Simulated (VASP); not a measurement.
# SrHfN2 (R-3m) in VASP: single point with r2SCAN

Aim: the single point of SrHfN2 with r2SCAN.

All numbers are computed with VASP 6.6.1; they aren't measurements. Logs are shortened: lines on timing, memory, paths and dates and some standing lists are left out, and cuts for length are marked.

## Step 1: The cell of the first run

The structure is trigonal, space group R-3m (No. 166). The conventional cell has a = 3.357 Å, b = 3.357 Å, c = 17.766 Å, α = 90.00°, β = 90.00°, γ = 120.00°. Sr (site symmetry -3m) has 6 N at 2.64 Å and 6 Sr at 3.36 Å and 6 Hf at 3.54 Å within 3.6 Å. Hf (site symmetry -3m) has 6 N at 2.26 Å within 3.0 Å. Within 3.1 Å of N (site symmetry 3m) lie 3 Hf at 2.26 Å and 3 Sr at 2.64 Å and 3 N at 3.04 Å.

## Step 2: Single point, r2SCAN

Input file POSCAR:

```
SrHfN2
1.0
    1.6783630000      0.9690030000      5.9220280000
   -1.6783630000      0.9690030000      5.9220280000
    0.0000000000     -1.9380070000      5.9220280000
Sr Hf N
1 1 2
Direct
    0.0000000000      0.0000000000      0.0000000000
    0.5000000000      0.5000000000      0.5000000000
    0.2326320000      0.2326320000      0.2326320000
    0.7673680000      0.7673680000      0.7673680000
```

Input file INCAR.step1:

```
SYSTEM = SrHfN2
PREC = Accurate
ENCUT = 520
ISMEAR = 0
SIGMA = 0.01
LREAL = .FALSE.
LASPH = .TRUE.
NELM = 60
NBANDS = 23
GGA = PE
ALGO = Normal
EDIFF = 1E-4
LWAVE = .TRUE.
LCHARG = .FALSE.
```

Input file INCAR.step2:

```
SYSTEM = SrHfN2
PREC = Accurate
ENCUT = 520
EDIFF = 1E-7
ISMEAR = 0
SIGMA = 0.01
LREAL = .FALSE.
LASPH = .TRUE.
NELM = 60
ALGO = Normal
ISIF = 2
LWAVE = .FALSE.
LCHARG = .FALSE.
METAGGA = R2SCAN
LMIXTAU = .TRUE.
NBANDS = 23
ISTART = 1
```

Input file KPOINTS:

```
Automatic mesh
0
G
  6 6 6
  0 0 0
```

Potentials or basis: VASP PAW PBE potentials, release 64 (Sr_sv, Hf_pv, N).

The run is started by

```bash
$ cat potpaw_PBE.64/Sr_sv/POTCAR potpaw_PBE.64/Hf_pv/POTCAR potpaw_PBE.64/N/POTCAR > POTCAR
$ cp INCAR.step1 INCAR
$ mpirun -np 1 vasp_std > vasp.out
$ cp INCAR.step2 INCAR
$ mpirun -np 1 vasp_std > vasp.out
```

OUTCAR:

```text
SYSTEM = SrHfN2
   PREC = Accurate
   ENCUT = 520
   EDIFF = 1E-7
   ISMEAR = 0
   LREAL = .FALSE.
   LASPH = .TRUE.
   NELM = 60
   ISIF = 2
   METAGGA = R2SCAN
   ISTART = 1

 ion  position               nearest neighbor table
   1  0.000  0.000  0.000-   4 2.64   4 2.64   3 2.64   3 2.64   4 2.64   3 2.64   2 3.54   2 3.54
                             2 3.54   2 3.54   2 3.54   2 3.54
   2  0.500  0.500  0.500-   3 2.26   3 2.26   4 2.26   4 2.26   3 2.26   4 2.26   1 3.54   1 3.54
                             1 3.54   1 3.54   1 3.54   1 3.54
   3  0.233  0.233  0.233-   2 2.26   2 2.26   2 2.26   1 2.64   1 2.64   1 2.64
   4  0.767  0.767  0.767-   2 2.26   2 2.26   2 2.26   1 2.64   1 2.64   1 2.64

  LATTYP: Found a trigonal (rhomboedric) cell.
 ALAT       =     6.2310741294
 COS(alpha) =     0.8548971464

  Lattice vectors:

 A1 = (   1.6783630000,   0.9690030000,   5.9220280000)
 A2 = (  -1.6783630000,   0.9690030000,   5.9220280000)
 A3 = (   0.0000000000,  -1.9380070000,   5.9220280000)

Analysis of symmetry for initial positions (statically):
=====================================================================
 Subroutine PRICEL returns:
 Original cell was already a primitive cell.

 Routine SETGRP: Setting up the symmetry group for a
 trigonal (rhombohedral) supercell.

 Subroutine GETGRP returns: Found 12 space group operations
 (whereof 12 operations were pure point group operations)
 out of a pool of 12 trial point group operations.

The static configuration has the point symmetry D_3d.

Analysis of symmetry for dynamics (positions and initial velocities):
=====================================================================
 Subroutine PRICEL returns:
 Original cell was already a primitive cell.

 Routine SETGRP: Setting up the symmetry group for a
 trigonal (rhombohedral) supercell.

 Subroutine GETGRP returns: Found 12 space group operations
 (whereof 12 operations were pure point group operations)
 out of a pool of 12 trial point group operations.

The dynamic configuration has the point symmetry D_3d.

 Subroutine INISYM returns: Found 12 space group operations
 (whereof 12 operations are pure point group operations),
 and found     1 'primitive' translations

----------------------------------------------------------------------------------------

                                     Primitive cell

  volume of cell :      57.7874

  direct lattice vectors                    reciprocal lattice vectors
     1.678363000  0.969003000  5.922028000     0.297909332  0.171998032  0.056287034
    -1.678363000  0.969003000  5.922028000    -0.297909332  0.171998032  0.056287034
     0.000000000 -1.938007000  5.922028000     0.000000000 -0.343996065  0.056287005

  length of vectors
     6.231074129  6.231074129  6.231074287     0.348570686  0.348570686  0.348570681

  position of ions in fractional coordinates (direct lattice)
     0.000000000  0.000000000  0.000000000
     0.500000000  0.500000000  0.500000000
     0.232632000  0.232632000  0.232632000
     0.767368000  0.767368000  0.767368000

  ion indices of the primitive-cell ions
   primitive index   ion index
                 1           1
                 2           2
                 3           3
                 4           4

----------------------------------------------------------------------------------------

 KPOINTS: Automatic mesh

Automatic generation of k-mesh.
 Grid dimensions read from file:
 generate k-points for:    6    6    6

 Generating k-lattice:

  Cartesian coordinates                     Fractional coordinates (reciprocal lattice)
     0.049651555  0.028666339  0.009381172     0.166666667 -0.000000000  0.000000000
    -0.049651555  0.028666339  0.009381172    -0.000000000  0.166666667  0.000000000
     0.000000000 -0.057332677  0.009381167     0.000000000  0.000000000  0.166666667

  Length of vectors
     0.058095114  0.058095114  0.058095113

  Shift w.r.t. Gamma in fractional coordinates (k-lattice)
     0.000000000  0.000000000  0.000000000

 Subroutine IBZKPT returns following result:
 ===========================================

 Found     32 irreducible k-points:

 Following reciprocal coordinates:
            Coordinates               Weight
  0.000000  0.000000  0.000000      1.000000
  0.166667 -0.000000 -0.000000      6.000000
  0.333333  0.000000 -0.000000      6.000000
  0.500000 -0.000000  0.000000      3.000000
  0.166667  0.166667 -0.000000      6.000000
  0.333333  0.166667  0.000000     12.000000
[... 16 lines left out ...]
  0.500000  0.500000  0.166667      6.000000
 -0.333333  0.500000  0.166667     12.000000
 [... further k-points ...]
   k-points           NKPTS =     32   k-points in BZ     NKDIM =     32   number of bands    NBANDS=     23
   number of dos      NEDOS =    301   number of ions     NIONS =      4
   total plane-waves  NPLWV = 110592
   dimension x,y,z NGX =    48 NGY =   48 NGZ =   48
   dimension x,y,z NGXF=    96 NGYF=   96 NGZF=   96
   ions per type =               1   1   2
   NGX,Y,Z   is equivalent  to a cutoff of  12.81, 12.81, 12.81 a.u.
   NGXF,Y,Z  is equivalent  to a cutoff of  25.61, 25.61, 25.61 a.u.
 SYSTEM =  SrHfN2
   PREC   = accura    normal or accurate (medium, high low for compatibility)
   ISTART =      1    job   : 0-new  1-cont  2-samecut
   ICHARG =      0    charge: 1-file 2-atom 10-const
   ISPIN  =      1    spin polarized calculation?
   LNONCOLLINEAR =      F non collinear calculations
   LSORBIT =      F    spin-orbit coupling
   LASPH  =      T    aspherical Exc in radial PAW
   ENCUT  =  520.0 eV  38.22 Ry    6.18 a.u.  11.59 11.59 11.59*2*pi/ulx,y,z
   NELM   =     60;   NELMIN=  2; NELMDL=  0     # of ELM steps
   EDIFF  = 0.1E-06   stopping-criterion for ELM
   LREAL  =      F    real-space projection
   EDIFFG = 0.1E-05   stopping-criterion for IOM
   NSW    =      0    number of steps for IOM
   IBRION =     -1    ionic relax: 0-MD 1-quasi-New 2-CG
   NFREE  =      0    steps in history (QN), initial steepest desc. (CG)
   ISIF   =      2    stress and relaxation
   ISYM   =      2    0-nonsym 1-usesym 2-fastsym
   POTIM  = 0.5000    time-step for ionic-motion
   TEBEG  =    0.0;   TEEND  =   0.0 temperature during run
   PSTRESS=    0.0 pullay stress
   NELECT =      30.0000    total number of electrons
   NUPDOWN=      -1.0000    fix difference up-down
   EMIN   =  10.00;   EMAX   =-10.00  energy-range for DOS
   EFERMI =   0.00;   METHOD = LEGACY
   ISMEAR =     0;   SIGMA  =   0.01  broadening in eV -4-tet -1-fermi 0-gaus
   EFERMI_NEDOS =   21; number of points for ismear=-14 and -15
   IALGO  =     38    algorithm
   IMIX   =      4    mixing-type and parameters
     AMIX     =   0.40;   BMIX     =  1.00
     AMIX_MAG =   1.60;   BMIX_MAG =  1.00
  volume/ion in A,a.u.               =      14.45        97.49
  Fermi-wavevector in a.u.,A,eV,Ry     =   1.315743  2.486393 23.554117  1.731179
  Thomas-Fermi vector in A             =   2.445904
   LORBIT       =      0    0 simple, 1 ext, 2 COOP (PROOUT), +10 PAW based schemes
   METAGGA = R2SCAN    functional components
   LHFCALC =     F    Hartree Fock is set to
   AEXX    =    0.0000 exact exchange contribution
   IVDW    =     0    specifies the selected vdW correction
   LEPSILON=     F    determine dielectric tensor
   LRPA    =     F    only Hartree local field effects (RPA)
 non-spin polarized calculation
 Gauss-broadening in eV      SIGMA  =   0.01
  energy-cutoff  :      520.00
  volume of cell :       57.79
 maximum number of plane-waves:      1576
 NGX is ok and might be reduce to    48
   NGX = 23   NGY = 23   NGZ = 23

 number of electron      30.0000000 magnetization

 Free energy of the ion-electron system (eV)
  ---------------------------------------------------
  ext. energy  EPLUGINS =         0.00000000
  ---------------------------------------------------
  free energy    TOTEN  =       -85.12771765 eV

  energy without entropy =      -85.12771765  energy(sigma->0) =      -85.12771765

 E-fermi :   4.3758     XC(G=0): -11.8594

 val. band max:        4.3136460608   @ k =   0.0000   0.0000   0.0000
 cond. band min:       4.9794221264   @ k =   0.5000   0.5000   0.0000
 fundamental gap:      0.6657760656
 Fermi energy:         4.3758321900

 k-point     1 :       0.0000    0.0000    0.0000
  band No.  band energies     occupation
      1     -30.9493      2.00000
      2     -26.8125      2.00000
      3     -26.4502      2.00000
      4     -26.4502      2.00000
      5     -12.8121      2.00000
      6     -11.8539      2.00000
[... 15 lines left out ...]
     22      11.2624      0.00000
     23      11.9670      0.00000

 k-point     2 :       0.1667   -0.0000   -0.0000
  band No.  band energies     occupation
      1     -30.8996      2.00000
      2     -26.7886      2.00000
      3     -26.5645      2.00000
      4     -26.4742      2.00000
      5     -12.6899      2.00000
      6     -12.3449      2.00000
[... 15 lines left out ...]
     22      11.1328      0.00000
     23      11.8952      0.00000

 k-point     3 :       0.3333    0.0000   -0.0000
  band No.  band energies     occupation
      1     -30.7980      2.00000
      2     -26.7894      2.00000
      3     -26.7360      2.00000
      4     -26.5218      2.00000
      5     -13.1332      2.00000
      6     -12.3768      2.00000
[... 15 lines left out ...]
     22      12.3184      0.00000
     23      12.4024      0.00000
[... 495 lines left out ...]
 k-point    23 :       0.5000    0.5000    0.1667
  band No.  band energies     occupation
      1     -30.7980      2.00000
      2     -26.7902      2.00000
      3     -26.7356      2.00000
      4     -26.5218      2.00000
      5     -13.0995      2.00000
      6     -12.4022      2.00000
[... 15 lines left out ...]
     22      12.1454      0.00000
     23      12.6990      0.00000

 k-point    24 :      -0.3333    0.5000    0.1667
  band No.  band energies     occupation
      1     -30.7457      2.00000
      2     -26.8373      2.00000
      3     -26.7156      2.00000
      4     -26.6056      2.00000
      5     -13.2549      2.00000
      6     -12.4325      2.00000
[... 15 lines left out ...]
     22      12.6870      0.00000
     23      13.3078      0.00000

 [... further k-points ...]

------------------------ aborting loop because EDIFF is reached ----------------------------------------

  FORCE on cell =-STRESS in cart. coord.  units (eV):
  Direction    XX          YY          ZZ          XY          YZ          ZX
  --------------------------------------------------------------------------------------
  -------------------------------------------------------------------------------------
  Total       -1.0642711     -1.0642711     -0.8444818      0.0000000      0.0000000      0.0000000
  in kB      -29.5073331    -29.5073333    -23.4135893      0.0000000      0.0000013      0.0000000
  external PRESSURE =     -27.4760852 kB  Pullay stress =       0.0000000 kB

 VOLUME and BASIS-vectors are now :
 -----------------------------------------------------------------------------
  energy-cutoff  :      520.00
  volume of cell :       57.79
      direct lattice vectors                 reciprocal lattice vectors
     1.678363000  0.969003000  5.922028000     0.297909332  0.171998032  0.056287034
    -1.678363000  0.969003000  5.922028000    -0.297909332  0.171998032  0.056287034
     0.000000000 -1.938007000  5.922028000     0.000000000 -0.343996065  0.056287005

 POSITION                                       TOTAL-FORCE (eV/Angst)
 -----------------------------------------------------------------------------------
      0.00000      0.00000      0.00000        -0.000000      0.000000     -0.000000
      0.00000     -0.00000      8.88304         0.000000      0.000000     -0.000000
      0.00000     -0.00000      4.13296        -0.000000      0.000000     -0.149172
      0.00000     -0.00000     13.63312        -0.000000     -0.000000      0.149172
 -----------------------------------------------------------------------------------
    total drift:                               -0.000000      0.000000      0.000000

  FREE ENERGIE OF THE ION-ELECTRON SYSTEM (eV)
  ---------------------------------------------------
  free  energy   TOTEN  =       -85.1277176464 eV

  energy  without entropy=      -85.1277176464  energy(sigma->0) =      -85.12771765
```

Run time: 5.6 min. Hardware: 1 thread of Intel Xeon Platinum 8375C at 2.90GHz (Ice Lake), shared host; peak memory 0.39 GiB.

Results:

* Free energy: -85.1277 eV
* Pressure: -2.7 GPa
* Largest force: 0.149 eV/Å
* Band gap on the k mesh: 0.67 eV (least direct gap 1.26 eV)

Forces in eV/Å, atoms in the order of the input:
```
Sr   0.000  0.000  0.000
Hf   0.000  0.000  0.000
N    0.000  0.000 -0.149
N    0.000  0.000  0.149
```

Caveat: the PAW data sets were made with another functional, which shifts forces and pressure a little; spin-orbit coupling is left out, which moves the levels of the heavy elements.
